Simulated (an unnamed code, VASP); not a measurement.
# GeS: VASP beside the unnamed code, part 2 of 2

Aim: how closely do two programs agree when they are given the same cell, functional and k mesh? Of the first pair: The structure shown is the start of the unnamed-code relaxation below; VASP solves that cell, so the two are compared at the walk's first step.

VASP 6.6.1 and the unnamed code.

So far: The structure; the unnamed code: relaxation, PBE with D3(BJ); VASP: single point, PBE with D3(BJ), start cell, pair 1.

## (3) VASP: single point, PBE with D3(BJ), start cell, pair 1 (continued)

Level of this step: PBE with D3(BJ); plane waves and PAW (S, Ge_d) (VASP).

Numbers of over 12 decimals in the logs are rounded to 6 here.

OUTCAR, selected parts (step 3):

```text
ion  position               nearest neighbor table
   1  0.849  0.250  0.495-   8 2.48   8 2.48   7 2.48
   2  0.651  0.750  0.995-   7 2.48   7 2.48   8 2.48
   3  0.349  0.250  0.005-   6 2.48   6 2.48   5 2.48
   4  0.151  0.750  0.505-   5 2.48   5 2.48   6 2.48
   5  0.124  0.250  0.135-   4 2.48   4 2.48   3 2.48
   6  0.376  0.750  0.635-   3 2.48   3 2.48   4 2.48
   7  0.624  0.250  0.365-   2 2.48   2 2.48   1 2.48
   8  0.876  0.750  0.865-   1 2.48   1 2.48   2 2.48

  LATTYP: Found a simple orthorhombic cell.
 ALAT       =     3.7060220000
 B/A-ratio  =     1.1830520704
 C/A-ratio  =     2.8946789846

 Subroutine GETGRP returns: Found  8 space group operations
 (whereof  2 operations were pure point group operations)

The static configuration has the point symmetry S_2 .
 The point group associated with its full space group is D_2h.

 Found    196 irreducible k-points:

   k-points           NKPTS =    196   k-points in BZ     NKDIM =    196   number of bands    NBANDS=     49

   dimension x,y,z NGX =    72 NGY =   24 NGZ =   30
   dimension x,y,z NGXF=   144 NGYF=   48 NGZF=   60

   ENCUT  =  410.0 eV  30.13 Ry    5.49 a.u.  17.71  6.12  7.24*2*pi/ulx,y,z

   NELECT =      80.0000    total number of electrons

 k-points in reciprocal lattice and weights: Automatic mesh
   0.00000000  0.00000000  0.00000000       0.001
   0.16666667  0.00000000  0.00000000       0.002
   0.33333333  0.00000000  0.00000000       0.002
   0.50000000  0.00000000  0.00000000       0.001
   0.00000000  0.08333333  0.00000000       0.002
   0.16666667  0.08333333  0.00000000       0.005
   0.33333333  0.08333333  0.00000000       0.005
   0.50000000  0.08333333  0.00000000       0.002
   0.00000000  0.16666667  0.00000000       0.002
[...]
0.33333333  0.50000000  0.50000000       0.002
   0.50000000  0.50000000  0.50000000       0.001

 average (electrostatic) potential at core
       1 -87.0331       2 -87.0331       3 -87.0331       4 -87.0331       5 -74.7015
       6 -74.7015       7 -74.7015       8 -74.7015

 E-fermi :   4.9211

 k-point     1 :       0.0000    0.0000    0.0000
  band No.  band energies     occupation
    ...
     36       2.4096      2.00000
     37       2.7837      2.00000
     38       3.4897      2.00000
     39       3.6037      2.00000
     40       4.2565      2.00000
     41       5.5556      0.00000
     42       7.0667      0.00000
     43       7.1602      0.00000
     44       7.3072      0.00000
     45       7.5489      0.00000
    ...

 k-point     2 :       0.1667    0.0000    0.0000
  band No.  band energies     occupation
    ...
     36       2.3786      2.00000
     37       2.7577      2.00000
     38       3.2379      2.00000
     39       3.6658      2.00000
     40       4.2268      2.00000
     41       5.8450      0.00000
     42       6.9970      0.00000
     43       7.0942      0.00000
     44       7.2986      0.00000
     45       7.6497      0.00000
    ...

 k-point     3 :       0.3333    0.0000    0.0000
  band No.  band energies     occupation
    ...
     36       2.4550      2.00000
     37       2.6839      2.00000
     38       2.7856      2.00000
     39       3.8087      2.00000
     40       4.1340      2.00000
     41       6.4040      0.00000
     42       6.9135      0.00000
     43       6.9926      0.00000
     44       7.1841      0.00000
     45       7.8730      0.00000
    ...

 Edisp (eV)   -2.60133

  Total      -2.05526    -2.17386    -1.96000     0.00000     0.00000     0.00000
  in kB     -18.89073   -19.98084   -18.01521     0.00000     0.00000     0.00000
  external pressure =      -18.96 kB  Pullay stress =        0.00 kB

  energy-cutoff  :      410.00
  volume of cell :      174.31
      direct lattice vectors                 reciprocal lattice vectors
    10.727744000  0.000000000  0.000000000     0.093216244  0.000000000  0.000000000
     0.000000000  3.706022000  0.000000000     0.000000000  0.269831102  0.000000000
     0.000000000  0.000000000  4.384417000     0.000000000  0.000000000  0.228080495

 POSITION                                       TOTAL-FORCE (eV/Angst)
 -----------------------------------------------------------------------------------
      9.11192      0.92651      2.16937        -0.063527      0.000000      0.064163
      6.97970      2.77952      4.36157         0.063527      0.000000      0.064163
      3.74805      0.92651      0.02284        -0.063527      0.000000     -0.064163
      1.61582      2.77952      2.21505         0.063527      0.000000     -0.064163
      1.33498      0.92651      0.59235         0.095537      0.000000      0.067999
      4.02889      2.77952      2.78456        -0.095537      0.000000      0.067999
      6.69885      0.92651      1.59986         0.095537      0.000000     -0.067999
      9.39276      2.77952      3.79207        -0.095537      0.000000     -0.067999
 -----------------------------------------------------------------------------------
    total drift:                               -0.000002     -0.000076     -0.000679

  FREE ENERGIE OF THE ION-ELECTRON SYSTEM (eV)
  ---------------------------------------------------
  free  energy   TOTEN  =       -39.2363167471 eV

  energy  without entropy=      -39.2363167471  energy(sigma->0) =      -39.23631675

 total charge
# of ion       s       p       d       tot
------------------------------------------
    1        1.354   2.328   0.000   3.683
    2        1.354   2.328   0.000   3.683
    3        1.354   2.328   0.000   3.683
    4        1.354   2.328   0.000   3.683
    5        1.314   0.774  10.030  12.119
    6        1.314   0.774  10.030  12.119
    7        1.314   0.774  10.030  12.119
    8        1.314   0.774  10.030  12.119
--------------------------------------------------
tot         10.674  12.409  40.122  63.205

[... 3 further parts left out ...]
```

The run ends at a pressure of -1.90 GPa, with forces up to 0.12 eV/Å.

## (4) Comparison

Known differences besides the potentials themselves: the cutoff is 420 eV in the unnamed code and 410 eV in VASP. Total energies have different zeros and are not compared.

Forces (eV/Å; atoms numbered as in POSCAR):

```
atom        unnamed x, y, z           VASP x, y, z
  S1   -0.063, 0.000, 0.067   -0.064, 0.000, 0.064
  S2    0.063, 0.000, 0.067    0.064, 0.000, 0.064
  S3  -0.063, 0.000, -0.067  -0.064, 0.000, -0.064
  S4   0.063, 0.000, -0.067   0.064, 0.000, -0.064
 Ge5    0.092, 0.000, 0.071    0.096, 0.000, 0.068
 Ge6   -0.092, 0.000, 0.071   -0.096, 0.000, 0.068
 Ge7   0.092, 0.000, -0.071   0.096, 0.000, -0.068
 Ge8  -0.092, 0.000, -0.071  -0.096, 0.000, -0.068
```

The forces differ by 2.1 meV/Å r.m.s., which is 3.5 % of the r.m.s. force of 0.060 eV/Å (both taken over all components).

## (5) the unnamed code: relaxation, PBE with D3(BJ)

This run makes the geometry at which the two programs are then compared.

The structure compared here is the end of the unnamed-code relaxation.

This is the run of step 2 again, met here at its other cell.

## (6) VASP: single point, PBE with D3(BJ), cell relaxed in part, pair 2

The same cell, functional, mesh and smearing now go to VASP, with its own data sets.

INCAR reads:

```
SYSTEM = GeS
PREC = Accurate
ENCUT = 500
EDIFF = 1E-06
NELM = 120
ISMEAR = 0
SIGMA = 0.02
LREAL = .FALSE.
ALGO = Normal
GGA = PE
IVDW = 12
NBANDS = 49
LORBIT = 11
LWAVE = .FALSE.
LCHARG = .FALSE.
ISIF = 2
LASPH = .TRUE.
GGA_COMPAT = .FALSE.
EFERMI = MIDGAP
KPAR = 2
```

POSCAR reads:

```
GeS
1.0
   10.7391289233      0.0000000000      0.0000000000
    0.0000000000      3.6810586139      0.0000000000
    0.0000000000      0.0000000000      4.4094715512
S Ge
4 4
Direct
    0.8482493307      0.2500000000      0.4966881484
    0.6517506693      0.7500000000      0.9966881484
    0.3482493307      0.2500000000      0.0033118516
    0.1517506693      0.7500000000      0.5033118516
    0.1252945076      0.2500000000      0.1372674985
    0.3747054924      0.7500000000      0.6372674985
    0.6252945076      0.2500000000      0.3627325015
    0.8747054924      0.7500000000      0.8627325015
```

KPOINTS reads:

```
Automatic mesh
0
Gamma
6 12 12
0 0 0
```

The projector-augmented-wave data sets are S and Ge_d (PBE family, release 64).

Run with:

```bash
$ mpirun -np 2 vasp_std
```

Output:

```text
[... set-up lines as in an earlier step ...]
 entering main loop
       N       E                     dE             d eps       ncg     rms          rms(c)
DAV:   1     0.923473921105E+03    0.92347E+03   -0.35644E+04 24348   0.349E+03
DAV:   2     0.149367934031E+03   -0.77411E+03   -0.74105E+03 19224   0.968E+02
DAV:   3    -0.222539953258E+02   -0.17162E+03   -0.16375E+03 22277   0.230E+02
DAV:   4    -0.369663854051E+02   -0.14712E+02   -0.14490E+02 23285   0.737E+01
[...]
DAV:  12    -0.366466417738E+02    0.44915E-05   -0.40112E-05 22630   0.286E-02    0.115E-02
DAV:  13    -0.366466439524E+02   -0.21786E-05   -0.11091E-05 20649   0.217E-02    0.528E-03
DAV:  14    -0.366466438509E+02    0.10149E-06   -0.12116E-06 14313   0.842E-03
   1 F= -.39244750E+02 E0= -.39244750E+02  d E =0.000000E+00
```

From OUTCAR (step 6):

```text
 Edisp (eV)   -2.59811

  Total      -1.26015    -1.28844    -1.22130     0.00000     0.00000     0.00000
  in kB     -11.58253   -11.84257   -11.22543     0.00000     0.00000     0.00000
  external pressure =      -11.55 kB  Pullay stress =        0.00 kB

 POSITION                                       TOTAL-FORCE (eV/Angst)
 -----------------------------------------------------------------------------------
      9.10946      0.92026      2.19013        -0.001412     -0.000000     -0.002200
      6.99923      2.76079      4.39487         0.001412     -0.000000     -0.002200
      3.73989      0.92026      0.01460        -0.001412      0.000000      0.002200
      1.62967      2.76079      2.21934         0.001412      0.000000      0.002200
      1.34555      0.92026      0.60528         0.003760     -0.000000     -0.002892
      4.02401      2.76079      2.81001        -0.003760      0.000000     -0.002892
      6.71512      0.92026      1.59946         0.003760     -0.000000      0.002892
      9.39358      2.76079      3.80419        -0.003760      0.000000      0.002892
 -----------------------------------------------------------------------------------
    total drift:                               -0.000000     -0.000000      0.000000

  FREE ENERGIE OF THE ION-ELECTRON SYSTEM (eV)
  ---------------------------------------------------
  free  energy   TOTEN  =       -39.2447501548 eV

  energy  without entropy=      -39.2447501548  energy(sigma->0) =      -39.24475015

[... 1 part as in an earlier step ...]

[... 2 further parts left out ...]
[key lines of the parts left out:]
E-fermi :   4.9520
```

The run ends at a pressure of -1.16 GPa, with forces up to 0.0047 eV/Å.

## (7) Differences

What differs besides the data sets and the points named for the pairs above, as far as they apply: the cutoff is 420 eV in the unnamed code and 500 eV in VASP; the unnamed code's pressure holds a Pulay correction, VASP's none. Total energies have different zeros and are not compared.

Both answers:

```
              quantity  unnamed  VASP  difference
        pressure (GPa)   -1.05  -1.16       +0.11
gap on the k mesh (eV)   1.278  1.274      +0.004
```

The largest component of a force difference here is 4 meV/Å. A gap on the mesh is an upper bound, since the band edges may lie between its points.

## (8) Summary of results

```
r.m.s. force difference (single point, PBE with D3(BJ), start cell, pair 1)                   : 2.1 meV/Å
difference in gap on the k mesh (single point, PBE with D3(BJ), cell relaxed in part, pair 2) : 0.0038 eV
```

In words: The r.m.s. force difference is 2.1 meV/Å (single point, PBE with D3(BJ), start cell, pair 1), within the 12 meV/Å picked in this series as the mark of a large difference. How closely two codes agree says nothing of how well the functional describes the real material.

[Lines on the potential files, build, host, timing and source positions are cut from VASP's logs without a mark.]

[Logs are printed without paths, hosts, clocks, repeated set-up lines and the standing remarks that a program may print on its own settings, such as how far it seeks lower states.]

[Hosts, paths, dates, database ids (printed as entryN), source tags and the programs' standing remarks are cut or masked in the printed files.]

[VASP runs that did not converge can be left out without a line of their own.]
